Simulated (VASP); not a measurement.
# YZn (Pm-3m) in VASP: notebook, part 2 of 2

VASP 6.6.1. The steps go on from the part before.

## Step 3: Single point, PBEsol

This run uses another cell than the first one, of 20.87 Å³/atom.

INCAR reads:

```
ALGO = Normal
EDIFF = 1E-6
ENCUT = 520
GGA = PS
ISIF = 2
ISMEAR = -1
LASPH = True
LCHARG = False
LREAL = False
LWAVE = False
NBANDS = 18
NELM = 80
PREC = Accurate
SIGMA = 0.05
```

KPOINTS reads:

```
k-points
0
Gamma
  7 7 7
```

POSCAR reads:

```
YZn
1.0
    3.4686773855      0.0000000000      0.0000000000
    0.0000000000      3.4686773855      0.0000000000
    0.0000000000      0.0000000000      3.4686773855
Y Zn
1 1
Direct
    0.0000000000      0.0000000000      0.0000000000
    0.5000000000      0.5000000000      0.5000000000
```

Potentials or basis: VASP PAW PBE potentials, release 64 (Y_sv, Zn).

Launch:

```sh
> cat potpaw_PBE.64/Y_sv/POTCAR potpaw_PBE.64/Zn/POTCAR > POTCAR
> mpirun -np 1 vasp_std > vasp.out
```

Wall time 12 s (1 thread of Intel Xeon Platinum 8488C (Sapphire Rapids), shared host); peak memory 0.17 GiB.

It converged, with:

```yaml
Free_energy: -9.1278 eV
Pressure: 3.2 GPa
Band_gap_on_the_k_mesh: zero (an odd number of electrons rules out a gap without spin polarisation)
```

Levels at points of the mesh, in eV from the Fermi level:
```tsv
k point	band 7	band 8	band 9	band 10	band 11	band 12	band 13	band 14	band 15	band 16
(0.00, 0.00, 0.00)	-7.18	-6.94	-6.94	-6.94	-0.07	-0.07	4.69	4.69	4.69	5.09
```

Caveat: the cell stands under pressure; the PAW data sets were made with another functional, which shifts forces and pressure a little.

## Step 4: Single point, PBEsol

This run uses another cell than the first one, of 21.43 Å³/atom.

INCAR reads:

```
  PREC = Accurate
  ENCUT = 520
  EDIFF = 1E-6
  ISMEAR = -1
  SIGMA = 0.05
  LREAL = F
  LASPH = T
  NELM = 60
  ALGO = Normal
  ISIF = 2
  LWAVE = F
  LCHARG = F
  GGA = PS
  NBANDS = 18
```

KPOINTS reads:

```
regular mesh
0
Gamma
  7 7 7
```

POSCAR reads:

```
YZn
1.0
    3.4996493581      0.0000000000      0.0000000000
    0.0000000000      3.4996493581      0.0000000000
    0.0000000000      0.0000000000      3.4996493581
Y Zn
1 1
Direct
    0.0000000000      0.0000000000      0.0000000000
    0.5000000000      0.5000000000      0.5000000000
```

Potentials or basis: VASP PAW PBE potentials, release 64 (Y_sv, Zn).

Launch:

```sh
> cat potpaw_PBE.64/Y_sv/POTCAR potpaw_PBE.64/Zn/POTCAR > POTCAR
> mpirun -np 1 vasp_std > vasp.out
```

OUTCAR:

```text
PREC = Accurate
   ENCUT = 520
   EDIFF = 1E-6
   ISMEAR = -1
   LREAL = F
   LASPH = T
   NELM = 60
   ISIF = 2
   GGA = PS

 ion  position               nearest neighbor table
   1  0.000  0.000  0.000-   2 3.03   2 3.03   2 3.03   2 3.03   2 3.03   2 3.03   2 3.03   2 3.03

   2  0.500  0.500  0.500-   1 3.03   1 3.03   1 3.03   1 3.03   1 3.03   1 3.03   1 3.03   1 3.03

  LATTYP: Found a simple cubic cell.
 ALAT       =     3.4996493581

  Lattice vectors:

 A1 = (   3.4996493581,   0.0000000000,   0.0000000000)
 A2 = (   0.0000000000,   3.4996493581,   0.0000000000)
 A3 = (   0.0000000000,   0.0000000000,   3.4996493581)

Analysis of symmetry for initial positions (statically):
=====================================================================
 Subroutine PRICEL returns:
 Original cell was already a primitive cell.

 Routine SETGRP: Setting up the symmetry group for a
 simple cubic supercell.

 Subroutine GETGRP returns: Found 48 space group operations
 (whereof 48 operations were pure point group operations)
 out of a pool of 48 trial point group operations.
[... 154 lines left out ...]
  free energy    TOTEN  =        -9.14308667 eV

  energy without entropy =       -9.12367822  energy(sigma->0) =       -9.13338244

 E-fermi :   3.3332     XC(G=0): -10.7629

 val. band max:        3.3135402908   @ k =   0.1429   0.1429   0.0000
 cond. band min:       3.3349822597   @ k =   0.2857   0.2857   0.0000
 fundamental gap:      0.0214419689
 Fermi energy:         3.3331983319

 k-point     1 :       0.0000    0.0000    0.0000
  band No.  band energies     occupation
      1     -39.0986      2.00000
      2     -18.9596      2.00000
      3     -18.9596      2.00000
      4     -18.9596      2.00000
      5      -3.8791      2.00000
      6      -3.7870      2.00000
[... 397 lines left out ...]
      5      -3.6772      2.00000
      6      -3.6565      2.00000
[... 10 lines left out ...]
     17      10.5314      0.00000
     18      10.5314      0.00000

------------------------ aborting loop because EDIFF is reached ----------------------------------------

  FORCE on cell =-STRESS in cart. coord.  units (eV):
  Direction    XX          YY          ZZ          XY          YZ          ZX
  --------------------------------------------------------------------------------------
  -------------------------------------------------------------------------------------
  Total        0.3215538      0.3215538      0.3215538      0.0000000     -0.0000000      0.0000000
  in kB       12.0196155     12.0196155     12.0196155      0.0000000     -0.0000000      0.0000000
  external PRESSURE =      12.0196155 kB  Pullay stress =       0.0000000 kB

 VOLUME and BASIS-vectors are now :
 -----------------------------------------------------------------------------
  energy-cutoff  :      520.00
  volume of cell :       42.86
      direct lattice vectors                 reciprocal lattice vectors
     3.499649358  0.000000000  0.000000000     0.285742912  0.000000000  0.000000000
     0.000000000  3.499649358  0.000000000     0.000000000  0.285742912  0.000000000
     0.000000000  0.000000000  3.499649358     0.000000000  0.000000000  0.285742912

 POSITION                                       TOTAL-FORCE (eV/Angst)
 -----------------------------------------------------------------------------------
      0.00000      0.00000      0.00000         0.000000      0.000000      0.000000
      1.74982      1.74982      1.74982         0.000000      0.000000      0.000000
 -----------------------------------------------------------------------------------
    total drift:                                0.000000      0.000000      0.000000

  FREE ENERGIE OF THE ION-ELECTRON SYSTEM (eV)
  ---------------------------------------------------
  free  energy   TOTEN  =        -9.1430866711 eV

  energy  without entropy=       -9.1236782160  energy(sigma->0) =       -9.13338244
```

Run time: 12 s. Hardware: 1 thread of Intel Xeon Platinum 8488C (Sapphire Rapids), shared host; peak memory 0.17 GiB.

Results:

```
Free energy            : -9.1431 eV
Pressure               : 1.2 GPa
Band gap on the k mesh : zero (an odd number of electrons rules out a gap without spin polarisation)
```

Caveat: the PAW data sets were made with another functional, which shifts forces and pressure a little.

## Step 5: Single point, PBEsol

This run uses another cell than the first one, of 22.00 Å³/atom.

INCAR reads:

```
SYSTEM = YZn
PREC = Accurate ; ENCUT = 520
EDIFF = 1E-6 ; ISMEAR = -1
SIGMA = 0.05 ; LREAL = .FALSE.
LASPH = .TRUE. ; NELM = 80
ALGO = Normal ; ISIF = 2
LWAVE = .FALSE. ; LCHARG = .FALSE.
GGA = PS ; NBANDS = 18
```

KPOINTS reads:

```
Automatic mesh
0
G
  7 7 7
  0 0 0
```

POSCAR reads:

```
YZn
1.0
    3.5300826192      0.0000000000      0.0000000000
    0.0000000000      3.5300826192      0.0000000000
    0.0000000000      0.0000000000      3.5300826192
Y Zn
1 1
Direct
    0.0000000000      0.0000000000      0.0000000000
    0.5000000000      0.5000000000      0.5000000000
```

Launch:

```sh
> cat potpaw_PBE.64/Y_sv/POTCAR potpaw_PBE.64/Zn/POTCAR > POTCAR
> mpirun -np 1 vasp_std > vasp.out
```

Run time: 12 s. Hardware: 1 thread of Intel Xeon Platinum 8488C (Sapphire Rapids), shared host; peak memory 0.17 GiB.

The run converged. Its results:

| Property | Result |
| --- | --- |
| Free energy | -9.1453 eV |
| Pressure | -0.6 GPa |
| Band gap on the k mesh | zero (an odd number of electrons rules out a gap without spin polarisation) |

Levels at points of the mesh, in eV from the Fermi level:
| k point | band 8 | band 9 | band 10 | band 11 | band 12 | band 13 | band 14 | band 15 | band 16 | band 17 |
| --- | --- | --- | --- | --- | --- | --- | --- | --- | --- | --- |
| (0.00, 0.00, 0.00) | -6.85 | -6.85 | -6.85 | -0.03 | -0.03 | 4.45 | 4.45 | 4.45 | 4.87 | 4.87 |

Caveat: the PAW data sets were made with another functional, which shifts forces and pressure a little.

## Step 6: Single point, PBEsol

This run uses another cell than the first one, of 22.56 Å³/atom.

INCAR reads:

```
PREC = Accurate ; ENCUT = 520
EDIFF = 1E-6 ; ISMEAR = -1
SIGMA = 0.05 ; LREAL = False
LASPH = True ; NELM = 80
ALGO = Normal ; ISIF = 2
LWAVE = False ; LCHARG = True
GGA = PS ; LELF = True
LVHAR = True ; NBANDS = 18
```

KPOINTS reads:

```
regular mesh
0
Gamma
  7 7 7
```

POSCAR reads:

```
YZn
1.0
    3.5600000000      0.0000000000      0.0000000000
    0.0000000000      3.5600000000      0.0000000000
    0.0000000000      0.0000000000      3.5600000000
Y Zn
1 1
Direct
    0.0000000000      0.0000000000      0.0000000000
    0.5000000000      0.5000000000      0.5000000000
```

Potentials or basis: VASP PAW PBE potentials, release 64 (Y_sv, Zn).

Launch:

```sh
> cat potpaw_PBE.64/Y_sv/POTCAR potpaw_PBE.64/Zn/POTCAR > POTCAR
> mpirun -np 1 vasp_std > vasp.out
```

OUTCAR:

```text
PREC = Accurate
   ENCUT = 520
   EDIFF = 1E-6
   ISMEAR = -1
   LREAL = False
   LASPH = True
   NELM = 80
   ISIF = 2
   GGA = PS

 ion  position               nearest neighbor table
   1  0.000  0.000  0.000-   2 3.08   2 3.08   2 3.08   2 3.08   2 3.08   2 3.08   2 3.08   2 3.08

   2  0.500  0.500  0.500-   1 3.08   1 3.08   1 3.08   1 3.08   1 3.08   1 3.08   1 3.08   1 3.08

  LATTYP: Found a simple cubic cell.
 ALAT       =     3.5600000000

[... 601 lines left out ...]

------------------------ aborting loop because EDIFF is reached ----------------------------------------

  FORCE on cell =-STRESS in cart. coord.  units (eV):
  Direction    XX          YY          ZZ          XY          YZ          ZX
  --------------------------------------------------------------------------------------
  -------------------------------------------------------------------------------------
  Total       -0.5923075     -0.5923075     -0.5923075     -0.0000000      0.0000000      0.0000000
  in kB      -21.0333209    -21.0333209    -21.0333209     -0.0000000      0.0000000      0.0000000
  external PRESSURE =     -21.0333209 kB  Pullay stress =       0.0000000 kB

 VOLUME and BASIS-vectors are now :
 -----------------------------------------------------------------------------
  energy-cutoff  :      520.00
  volume of cell :       45.12
      direct lattice vectors                 reciprocal lattice vectors
     3.560000000  0.000000000  0.000000000     0.280898876  0.000000000  0.000000000
     0.000000000  3.560000000  0.000000000     0.000000000  0.280898876  0.000000000
     0.000000000  0.000000000  3.560000000     0.000000000  0.000000000  0.280898876

 POSITION                                       TOTAL-FORCE (eV/Angst)
 -----------------------------------------------------------------------------------
      0.00000      0.00000      0.00000         0.000000      0.000000      0.000000
      1.78000      1.78000      1.78000         0.000000      0.000000      0.000000
 -----------------------------------------------------------------------------------
    total drift:                                0.000000      0.000000      0.000000

  FREE ENERGIE OF THE ION-ELECTRON SYSTEM (eV)
  ---------------------------------------------------
  free  energy   TOTEN  =        -9.1358676800 eV

  energy  without entropy=       -9.1166466810  energy(sigma->0) =       -9.12625718
```

stdout:

```text
POSCAR found type information on POSCAR Y Zn
 POSCAR found :  2 types and       2 ions
 scaLAPACK will be used
 -----------------------------------------------------------------------------
|                                                                             |
|                                                                             |
|     You enforced a specific xc type in the INCAR file but a different       |
|     I HOPE YOU KNOW WHAT YOU ARE DOING!                                     |
|                                                                             |
 -----------------------------------------------------------------------------

 LDA part: xc-table for (Slater+PW92), standard interpolation
 POSCAR, INCAR and KPOINTS ok, starting setup
 FFT: planning ... GRIDC
 FFT: planning ... GRID_SOFT
 FFT: planning ... GRID
 WAVECAR not read
 entering main loop
```

Wall time 14 s (1 thread of Intel Xeon Platinum 8488C (Sapphire Rapids), shared host); peak memory 0.17 GiB.

What came out:

* Free energy: -9.1359 eV
* Pressure: -2.1 GPa
* Band gap on the k mesh: zero (an odd number of electrons rules out a gap without spin polarisation)

Levels at points of the mesh, in eV from the Fermi level:
```csv
k point,band 8,band 9,band 10,band 11,band 12,band 13,band 14,band 15,band 16,band 17
"(0.00, 0.00, 0.00)",-6.82,-6.82,-6.82,-0.02,-0.02,4.33,4.33,4.33,4.77,4.77
```

Caveat: the PAW data sets were made with another functional, which shifts forces and pressure a little.

## Step 7: Summary

| cell | gap on the mesh (eV) | pressure (GPa) |
| --- | --- | --- |
| a = 3.437 Å, 2 atoms | none | 5.4 |
| a = 3.469 Å, 2 atoms | none | 3.2 |
| a = 3.500 Å, 2 atoms | none | 1.2 |
| a = 3.530 Å, 2 atoms | none | -0.6 |
| a = 3.560 Å, 2 atoms | none | -2.1 |

Alike in all rows: task single point; level PBEsol; potentials or basis VASP PAW PBE potentials, release 64 (Y_sv, Zn); no spin polarisation; k mesh 7 × 7 × 7; cutoff (eV) 520; smearing fermi-dirac 0.05 eV.

Caveats: the PAW data sets were made with another functional, which shifts forces and pressure a little; the cell stands under pressure (at least some runs).

Total energies depend on the potentials used, so only differences within one code and one set of settings carry meaning.

The gap in the log of VASP goes by the Fermi energy; the results here count the filled bands.